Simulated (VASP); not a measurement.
## MgTl: accuracy against cost in the PAW data sets and precision settings

Aim: find what the PAW data sets and precision settings change for MgTl, and what they cost. The series runs use LDA. The PAW data sets tried: minimal 64: Mg Tl; recommended 64: Mg Tl_d; recommended 54: Mg Tl_d; materialsproject 64: Mg_pv Tl_d; semicore 64: Mg_sv Tl_d; gw 64: Mg_sv_GW Tl_d_GW. The precision settings tried: PREC = Low; PREC = Medium; PREC = Normal; PREC = Single; PREC = Accurate; LREAL = Auto; ADDGRID = .TRUE.; LASPH = .TRUE.. The start is a cell from a database of measured crystal structures.

Main program and level: VASP 6.6.1; LDA; plane waves and PAW (Mg, Tl), in the first sound run; inputs show where later runs differ.

The database entry behind the starting cell differs from later determinations by our own check (0.1 to 0.3 % short, probably kX units), so it need not match the best structure at ambient conditions.

### 1. Starting point

It takes space group Pm-3m (No. 221, cubic). Conventional cell: a = 3.628 Å, b = 3.628 Å, c = 3.628 Å, α = 90.00°, β = 90.00°, γ = 90.00°. Mg has 8 Tl at 3.14 Å nearest. Nearest to Tl lie 8 Mg at 3.14 Å. Farther neighbours are not listed.

### 2. PAW data sets: minimal 64: Mg Tl

Data sets differ in which electrons are valence and how hard the partial waves are. LDA, the lowest rung, knows the local density alone.

Input file INCAR:

```
SYSTEM = MgTl
PREC = Accurate
ENCUT = 400
EDIFF = 1E-06
NELM = 100
ISMEAR = -1
SIGMA = 0.05
LREAL = .FALSE.
ALGO = Normal
GGA = CA
NBANDS = 8
LORBIT = 11
LWAVE = .FALSE.
LCHARG = .FALSE.
KPAR = 2
ISIF = 2
```

Input file POSCAR:

```
MgTl
1.0
    3.6280000000      0.0000000000      0.0000000000
    0.0000000000      3.6280000000      0.0000000000
    0.0000000000      0.0000000000      3.6280000000
Mg Tl
1 1
Direct
    0.0000000000      0.0000000000      0.0000000000
    0.5000000000      0.5000000000      0.5000000000
```

Input file KPOINTS:

```
Automatic mesh
0
Gamma
6 6 6
0 0 0
```

Potentials, in the order of the species: Mg and Tl (PBE family, release 64).

Command:

```
> mpirun -np 2 vasp_std
```

What it wrote:

```text
[banner, memory and clock lines left out]
running    2 mpi-ranks, on    1 nodes
 distrk:  each k-point on    1 cores,    2 groups
 distr:  one band on    1 cores,    1 groups

 POSCAR found type information on POSCAR MgTl
 POSCAR found :  2 types and       2 ions
|                                                                             |
|               ----> ADVICE to this user running VASP <----                  |
|                                                                             |
|     You enforced a specific xc type in the INCAR file but a different       |
|     [... a line on the potential file left out ...]
|     I HOPE YOU KNOW WHAT YOU ARE DOING!                                     |
|                                                                             |

 LDA part: xc-table for (Slater(with rela. corr.)+CA(PZ))
 , standard interpolation
 POSCAR, INCAR and KPOINTS ok, starting setup
 FFT: planning ... GRIDC
 FFT: planning ... GRID_SOFT
 FFT: planning ... GRID
 WAVECAR not read
 entering main loop
       N       E                     dE             d eps       ncg     rms          rms(c)
DAV:   1     0.687650345852E+01    0.68765E+01   -0.13904E+03   320   0.321E+02
DAV:   2    -0.464775918638E+01   -0.11524E+02   -0.11188E+02   472   0.448E+01
DAV:   3    -0.494282125460E+01   -0.29506E+00   -0.29438E+00   376   0.886E+00
DAV:   4    -0.494509095275E+01   -0.22697E-02   -0.22696E-02   440   0.909E-01
DAV:   5    -0.494511376322E+01   -0.22810E-04   -0.22810E-04   400   0.641E-02    0.118E+00
DAV:   6    -0.488143063428E+01    0.63683E-01   -0.31426E-02   368   0.681E-01    0.688E-01
DAV:   7    -0.484961578644E+01    0.31815E-01   -0.51954E-02   360   0.912E-01    0.877E-02
DAV:   8    -0.484923132279E+01    0.38446E-03   -0.21828E-03   368   0.251E-01    0.136E-02
DAV:   9    -0.484923734723E+01   -0.60244E-05   -0.46816E-05   400   0.391E-02    0.805E-03
DAV:  10    -0.484923802550E+01   -0.67827E-06   -0.26015E-06   368   0.696E-03
   1 F= -.48492380E+01 E0= -.48470251E+01  d E =-.442583E-02
```

Elapsed: 2.6 s, on 2 MPI ranks of AMD EPYC 7R43, shared host; peak memory 0.19 GiB; 3.8 s of CPU time.

The logs omit lines about the potential files and the build; timing stands in the text.

Parts of OUTCAR (step 2):

```text
ion  position               nearest neighbor table
   1  0.000  0.000  0.000-   2 3.14   2 3.14   2 3.14   2 3.14   2 3.14   2 3.14   2 3.14   2 3.14

  LATTYP: Found a simple cubic cell.
 ALAT       =     3.6280000000

 Subroutine GETGRP returns: Found 48 space group operations
 (whereof 48 operations were pure point group operations)

The static configuration has the point symmetry O_h .

 Found     20 irreducible k-points:

   k-points           NKPTS =     20   k-points in BZ     NKDIM =     20   number of bands    NBANDS=      8

   dimension x,y,z NGX =    24 NGY =   24 NGZ =   24
   dimension x,y,z NGXF=    48 NGYF=   48 NGZF=   48

   ENCUT  =  400.0 eV  29.40 Ry    5.42 a.u.   5.92  5.92  5.92*2*pi/ulx,y,z

   NELECT =       5.0000    total number of electrons

 k-points in reciprocal lattice and weights: Automatic mesh
   0.00000000  0.00000000  0.00000000       0.005
   0.16666667  0.00000000  0.00000000       0.028
   0.33333333  0.00000000  0.00000000       0.028
   0.50000000  0.00000000  0.00000000       0.014
   0.16666667  0.16666667  0.00000000       0.056
   0.33333333  0.16666667  0.00000000       0.111
   0.50000000  0.16666667  0.00000000       0.056
   0.33333333  0.33333333  0.00000000       0.056
   0.50000000  0.33333333  0.00000000       0.056
[...]
0.50000000  0.50000000  0.33333333       0.028
   0.50000000  0.50000000  0.50000000       0.005

 average (electrostatic) potential at core
       1 -37.5265       2 -40.5127

 E-fermi :   4.1352

 k-point     1 :       0.0000    0.0000    0.0000
  band No.  band energies     occupation
      1      -5.4157      2.00000
      2       6.6123      0.00000
      3       6.6123      0.00000
      4       6.6123      0.00000
      5       7.6536      0.00000
      6       9.4314      0.00000
    ...

 k-point     2 :       0.1667    0.0000    0.0000
  band No.  band energies     occupation
      1      -5.0917      2.00000
      2       3.8388      1.99469
      3       6.9825      0.00000
      4       6.9825      0.00000
      5       8.5325      0.00000
      6       9.5687      0.00000
      7      11.8731      0.00000
    ...

 k-point     3 :       0.3333    0.0000    0.0000
  band No.  band energies     occupation
      1      -4.1596      2.00000
      2       0.8684      2.00000
      3       7.9809      0.00000
      4       7.9809      0.00000
      5       9.3383      0.00000
      6       9.9451      0.00000
      7      12.2760      0.00000
    ...

  Total       -0.1396464     -0.1396464     -0.1396464     -0.0000000      0.0000000     -0.0000000
  in kB       -4.6853131     -4.6853131     -4.6853131     -0.0000000      0.0000000     -0.0000000
  external PRESSURE =      -4.6853131 kB  Pullay stress =       0.0000000 kB

  energy-cutoff  :      400.00
  volume of cell :       47.75
      direct lattice vectors                 reciprocal lattice vectors
     3.628000000  0.000000000  0.000000000     0.275633958  0.000000000  0.000000000
     0.000000000  3.628000000  0.000000000     0.000000000  0.275633958  0.000000000
     0.000000000  0.000000000  3.628000000     0.000000000  0.000000000  0.275633958

 POSITION                                       TOTAL-FORCE (eV/Angst)
 -----------------------------------------------------------------------------------
      0.00000      0.00000      0.00000         0.000000      0.000000      0.000000
      1.81400      1.81400      1.81400         0.000000      0.000000      0.000000
 -----------------------------------------------------------------------------------
    total drift:                               -0.000000     -0.000000     -0.000000

  FREE ENERGIE OF THE ION-ELECTRON SYSTEM (eV)
  ---------------------------------------------------
  free  energy   TOTEN  =        -4.8492380255 eV

  energy  without entropy=       -4.8448121972  energy(sigma->0) =       -4.84702511

 total charge
# of ion       s       p       d       tot
------------------------------------------
    1        0.212   0.103   0.016   0.330
    2        1.606   0.990   0.082   2.678
--------------------------------------------------
tot          1.818   1.093   0.098   3.008

[... 3 further parts left out ...]
```

This run has no spin polarisation. Its electron count is odd, so without a moment it is a metal by construction. The k-mesh is coarse for a metal. The PAW data sets were made with PBE, though LDA sets exist; this is a small mismatch. The data set Tl keeps the semicore shell frozen, which is cheaper and a little less accurate.

Numbers from this step:

| Quantity | Value |
| --- | --- |
| SCF cycles | 10 |
| electrons | 5 |
| bands | 8 |
| irreducible k-points | 20 |
| symmetry operations | 48 |
| free energy (TOTEN) | -4.849 eV |
| energy at zero smearing | -4.847 eV |
| Fermi energy | 4.135 eV |
| pressure | -0.4685 GPa |
| metallic | yes |

The series starts at -2.4235 eV an atom and -0.47 GPa, after 10 cycles in 2.6 s.

### 3. PAW data sets: recommended 64: Mg Tl d

This step: LDA; plane waves and PAW (Mg, Tl_d) (VASP 6.6.1).

INCAR: that of step 2 with these lines changed.

```diff
@@ -10,3 +10,3 @@
 GGA = CA
-NBANDS = 8
+NBANDS = 13
 LORBIT = 11
```

POSCAR is that of step 2.

KPOINTS is that of step 2.

The projector-augmented-wave data sets are Mg and Tl_d (PBE family, release 64).

Command:

```
> mpirun -np 2 vasp_std
```

What it wrote:

```text
[banner, memory and clock lines left out]
running    2 mpi-ranks, on    1 nodes
[...]
[... a notice as in an earlier step ...]

 LDA part: xc-table for (Slater(with rela. corr.)+CA(PZ))
 , standard interpolation
 POSCAR, INCAR and KPOINTS ok, starting setup
[...]
entering main loop
       N       E                     dE             d eps       ncg     rms          rms(c)
DAV:   1     0.422650435137E+02    0.42265E+02   -0.64107E+03   576   0.787E+02
DAV:   2    -0.433828336627E+01   -0.46603E+02   -0.45103E+02   635   0.172E+02
DAV:   3    -0.511731378520E+01   -0.77903E+00   -0.77684E+00   590   0.196E+01
DAV:   4    -0.512168655375E+01   -0.43728E-02   -0.43726E-02   585   0.169E+00
[...]
DAV:   9    -0.497972234943E+01    0.45599E-04   -0.26730E-04   550   0.893E-02    0.304E-02
DAV:  10    -0.497971501558E+01    0.73338E-05   -0.75241E-06   620   0.203E-02    0.511E-03
DAV:  11    -0.497971493412E+01    0.81458E-07   -0.37592E-07   320   0.472E-03
   1 F= -.49797149E+01 E0= -.49779381E+01  d E =-.355359E-02
```

It took 3.4 s on 2 MPI ranks; peak memory 0.19 GiB.

From OUTCAR (step 3):

```text
  Total       -0.4839324     -0.4839324     -0.4839324      0.0000000      0.0000000      0.0000000
  in kB      -16.2365377    -16.2365377    -16.2365377      0.0000000      0.0000000      0.0000000
  external PRESSURE =     -16.2365377 kB  Pullay stress =       0.0000000 kB

 POSITION                                       TOTAL-FORCE (eV/Angst)
 -----------------------------------------------------------------------------------
      0.00000      0.00000      0.00000         0.000000      0.000000      0.000000
      1.81400      1.81400      1.81400         0.000000      0.000000      0.000000
 -----------------------------------------------------------------------------------
    total drift:                                0.000000     -0.000000     -0.000000

  FREE ENERGIE OF THE ION-ELECTRON SYSTEM (eV)
  ---------------------------------------------------
  free  energy   TOTEN  =        -4.9797149341 eV

  energy  without entropy=       -4.9761613421  energy(sigma->0) =       -4.97793814

[... 1 part as in an earlier step ...]

[... 2 further parts left out ...]
[key lines of the parts left out:]
E-fermi :   5.3209
```

With 15 valence electrons the pressure is -1.62 GPa, -1.16 GPa from the first of the series, after 11 cycles in 3.4 s.

### 4. PAW data sets: recommended 54: Mg Tl d

INCAR is that of step 3.

POSCAR is that of step 3.

KPOINTS is that of step 3.

The projector-augmented-wave data sets are Mg and Tl_d (PBE family, release 54).

Command:

```
> mpirun -np 2 vasp_std
```

What it wrote:

```text
[... set-up lines as in an earlier step ...]
 entering main loop
       N       E                     dE             d eps       ncg     rms          rms(c)
[... 11 cycles as in an earlier step ...]
   1 F= -.49797149E+01 E0= -.49779381E+01  d E =-.355359E-02
```

Elapsed: 3.4 s, on 2 MPI ranks; peak memory 0.18 GiB; 5.4 s of CPU time.

OUTCAR, selected parts (step 4):

```text
[... 6 parts as in an earlier step ...]

[... 1 further part left out ...]
[key lines of the parts left out:]
E-fermi :   5.3209
```

With 15 valence electrons the pressure is -1.62 GPa, -1.16 GPa from the first of the series, after 11 cycles in 3.4 s.

### 5. PAW data sets: materialsproject 64: Mg pv Tl d

This step: LDA; plane waves and PAW (Mg_pv, Tl_d) (VASP 6.6.1).

INCAR: that of step 4 with these lines changed.

```diff
@@ -2,3 +2,3 @@
 PREC = Accurate
-ENCUT = 400
+ENCUT = 530
 EDIFF = 1E-06
@@ -10,3 +10,3 @@
 GGA = CA
-NBANDS = 13
+NBANDS = 16
 LORBIT = 11
```

POSCAR is that of step 4.

KPOINTS is that of step 4.

The projector-augmented-wave data sets are Mg_pv and Tl_d (PBE family, release 64).

Command:

```
> mpirun -np 2 vasp_std
```

What it wrote:

```text
[... set-up lines as in an earlier step ...]
 entering main loop
       N       E                     dE             d eps       ncg     rms          rms(c)
DAV:   1     0.119934169180E+03    0.11993E+03   -0.13405E+04   664   0.127E+03
DAV:   2    -0.301801313862E+01   -0.12295E+03   -0.12182E+03   736   0.318E+02
DAV:   3    -0.512389611972E+01   -0.21059E+01   -0.21047E+01   776   0.456E+01
DAV:   4    -0.513712953349E+01   -0.13233E-01   -0.13233E-01   712   0.366E+00
[...]
DAV:   9    -0.498777759416E+01    0.53868E-04   -0.24101E-04   680   0.133E-01    0.299E-02
DAV:  10    -0.498777404746E+01    0.35467E-05   -0.11416E-05   768   0.297E-02    0.750E-03
DAV:  11    -0.498777348348E+01    0.56398E-06   -0.20180E-06   616   0.184E-02
   1 F= -.49877735E+01 E0= -.49859987E+01  d E =-.354963E-02
```

It took 5.8 s on 2 MPI ranks; peak memory 0.22 GiB.

OUTCAR, selected parts (step 5):

```text
  Total       -0.4976157     -0.4976157     -0.4976157     -0.0000000      0.0000000      0.0000000
  in kB      -16.6956302    -16.6956302    -16.6956302     -0.0000000      0.0000000      0.0000000
  external PRESSURE =     -16.6956302 kB  Pullay stress =       0.0000000 kB

 POSITION                                       TOTAL-FORCE (eV/Angst)
 -----------------------------------------------------------------------------------
      0.00000      0.00000      0.00000         0.000000      0.000000      0.000000
      1.81400      1.81400      1.81400         0.000000      0.000000      0.000000
 -----------------------------------------------------------------------------------
    total drift:                                0.000000      0.000000      0.000000

  FREE ENERGIE OF THE ION-ELECTRON SYSTEM (eV)
  ---------------------------------------------------
  free  energy   TOTEN  =        -4.9877734835 eV

  energy  without entropy=       -4.9842238570  energy(sigma->0) =       -4.98599867

[... 3 further parts left out ...]
[key lines of the parts left out:]
E-fermi :   5.1644
```

With 21 valence electrons the pressure is -1.67 GPa, -1.20 GPa from the first of the series, after 11 cycles in 5.8 s.

### 6. PAW data sets: semicore 64: Mg sv Tl d

This step: LDA; plane waves and PAW (Mg_sv, Tl_d) (VASP 6.6.1).

INCAR: that of step 5 with these lines changed.

```diff
@@ -2,3 +2,3 @@
 PREC = Accurate
-ENCUT = 530
+ENCUT = 650
 EDIFF = 1E-06
@@ -10,3 +10,3 @@
 GGA = CA
-NBANDS = 16
+NBANDS = 17
 LORBIT = 11
```

POSCAR is that of step 5.

KPOINTS is that of step 5.

PAW data sets: Mg_sv and Tl_d (PBE family, release 64).

Command:

```
> mpirun -np 2 vasp_std
```

What it wrote:

```text
[... set-up lines as in an earlier step ...]
 entering main loop
       N       E                     dE             d eps       ncg     rms          rms(c)
DAV:   1     0.163125473518E+03    0.16313E+03   -0.15093E+04   704   0.162E+03
DAV:   2    -0.620742258266E+00   -0.16375E+03   -0.16217E+03   735   0.384E+02
DAV:   3    -0.512567840811E+01   -0.45049E+01   -0.44658E+01   997   0.618E+01
DAV:   4    -0.518420229900E+01   -0.58524E-01   -0.58495E-01   765   0.610E+00
[...]
DAV:   9    -0.502435776429E+01    0.11680E-03   -0.39023E-04   854   0.159E-01    0.526E-02
DAV:  10    -0.502436379872E+01   -0.60344E-05   -0.14215E-05   831   0.398E-02    0.543E-03
DAV:  11    -0.502436324256E+01    0.55615E-06   -0.18310E-06   652   0.174E-02
   1 F= -.50243632E+01 E0= -.50225768E+01  d E =-.357296E-02
```

Elapsed: 11 s, on 2 MPI ranks; peak memory 0.25 GiB.

From OUTCAR (step 6):

```text
  Total       -0.5447144     -0.5447144     -0.5447144      0.0000000      0.0000000     -0.0000000
  in kB      -18.2758520    -18.2758520    -18.2758520      0.0000000      0.0000000     -0.0000000
  external PRESSURE =     -18.2758520 kB  Pullay stress =       0.0000000 kB

  FREE ENERGIE OF THE ION-ELECTRON SYSTEM (eV)
  ---------------------------------------------------
  free  energy   TOTEN  =        -5.0243632426 eV

  energy  without entropy=       -5.0207902864  energy(sigma->0) =       -5.02257676

[... 1 part as in an earlier step ...]

[... 3 further parts left out ...]
[key lines of the parts left out:]
E-fermi :   5.2185
```

With 23 valence electrons the pressure is -1.83 GPa, -1.36 GPa from the first of the series, after 11 cycles in 11 s.

### 7. PAW data sets: GW 64: Mg sv GW Tl d GW

This step: LDA; plane waves and PAW (Mg_sv_GW, Tl_d_GW) (VASP 6.6.1).

INCAR: that of step 6 with these lines changed.

```diff
@@ -2,3 +2,3 @@
 PREC = Accurate
-ENCUT = 650
+ENCUT = 560
 EDIFF = 1E-06
@@ -10,3 +10,3 @@
 GGA = CA
-NBANDS = 17
+NBANDS = 18
 LORBIT = 11
```

POSCAR is that of step 6.

KPOINTS is that of step 6.

Potentials, in the order of the species: Mg_sv_GW and Tl_d_GW (PBE family, release 64).

Command:

```
> mpirun -np 2 vasp_std
```

What it wrote:

```text
[... set-up lines as in an earlier step ...]
 entering main loop
       N       E                     dE             d eps       ncg     rms          rms(c)
DAV:   1     0.208736631247E+03    0.20874E+03   -0.15864E+04  1084   0.227E+03
DAV:   2    -0.482887521050E+01   -0.21357E+03   -0.20669E+03   934   0.575E+02
DAV:   3    -0.198229948608E+02   -0.14994E+02   -0.14750E+02  1106   0.168E+02
DAV:   4    -0.203173270887E+02   -0.49433E+00   -0.49308E+00  1038   0.262E+01
[...]
DAV:   9    -0.192787255261E+02    0.28645E-03   -0.75245E-04   932   0.511E-01    0.383E-02
DAV:  10    -0.192786773766E+02    0.48150E-04   -0.10426E-04  1100   0.119E-01    0.651E-02
DAV:  11    -0.192786773858E+02   -0.91904E-08   -0.68049E-06   936   0.403E-02
   1 F= -.19278677E+02 E0= -.19276885E+02  d E =-.358403E-02
```

Wall time 9 s (2 MPI ranks); peak memory 0.27 GiB.

Parts of OUTCAR (step 7):

```text
  Total       -0.5592302     -0.5592302     -0.5592302      0.0000000     -0.0000000      0.0000000
  in kB      -18.7628733    -18.7628733    -18.7628733      0.0000000     -0.0000000      0.0000000
  external PRESSURE =     -18.7628733 kB  Pullay stress =       0.0000000 kB

  FREE ENERGIE OF THE ION-ELECTRON SYSTEM (eV)
  ---------------------------------------------------
  free  energy   TOTEN  =       -19.2786773858 eV

  energy  without entropy=      -19.2750933509  energy(sigma->0) =      -19.27688537

[... 1 part as in an earlier step ...]

[... 3 further parts left out ...]
[key lines of the parts left out:]
E-fermi :   3.5491
```

With 25 valence electrons the pressure is -1.88 GPa, -1.41 GPa from the first of the series, after 11 cycles in 9 s.

### 8. The PAW data sets series as a table

This step: convergence of LDA results with the datasets; plane waves and PAW (VASP 6.6.1).

This step runs nothing: it gathers the runs above.

Results of the series, by row:

| setting | status | pressure (GPa) | SCF cycles | wall time (s) |
| --- | --- | --- | --- | --- |
| minimal 64: Mg Tl, 400 eV | converged | -0.4685 | 10 | 2.6 |
| recommended 64: Mg Tl_d, 400 eV | converged | -1.624 | 11 | 3.4 |
| recommended 54: Mg Tl_d, 400 eV | converged | -1.624 | 11 | 3.4 |
| materialsproject 64: Mg_pv Tl_d, 530 eV | converged | -1.67 | 11 | 5.8 |
| semicore 64: Mg_sv Tl_d, 650 eV | converged | -1.828 | 11 | 11.4 |
| gw 64: Mg_sv_GW Tl_d_GW, 560 eV | converged | -1.876 | 11 | 9 |

(Part 1 of 2 ends here.)

[Lines on the potential files, build, host, timing and source positions are cut from VASP's logs without a mark.]

[Logs are printed without paths, hosts, clocks, repeated set-up lines and the standing remarks that a program may print on its own settings, such as how far it seeks lower states.]

[Hosts, paths, dates, database ids (printed as entryN), source tags and the programs' standing remarks are cut or masked in the printed files.]

[A measured line is paired with the nearest computed mode of its activity, which favours agreement.]

[In band tables of VASP the shares of atoms and orbitals are scaled to a sum of 1 inside the atoms' spheres.]
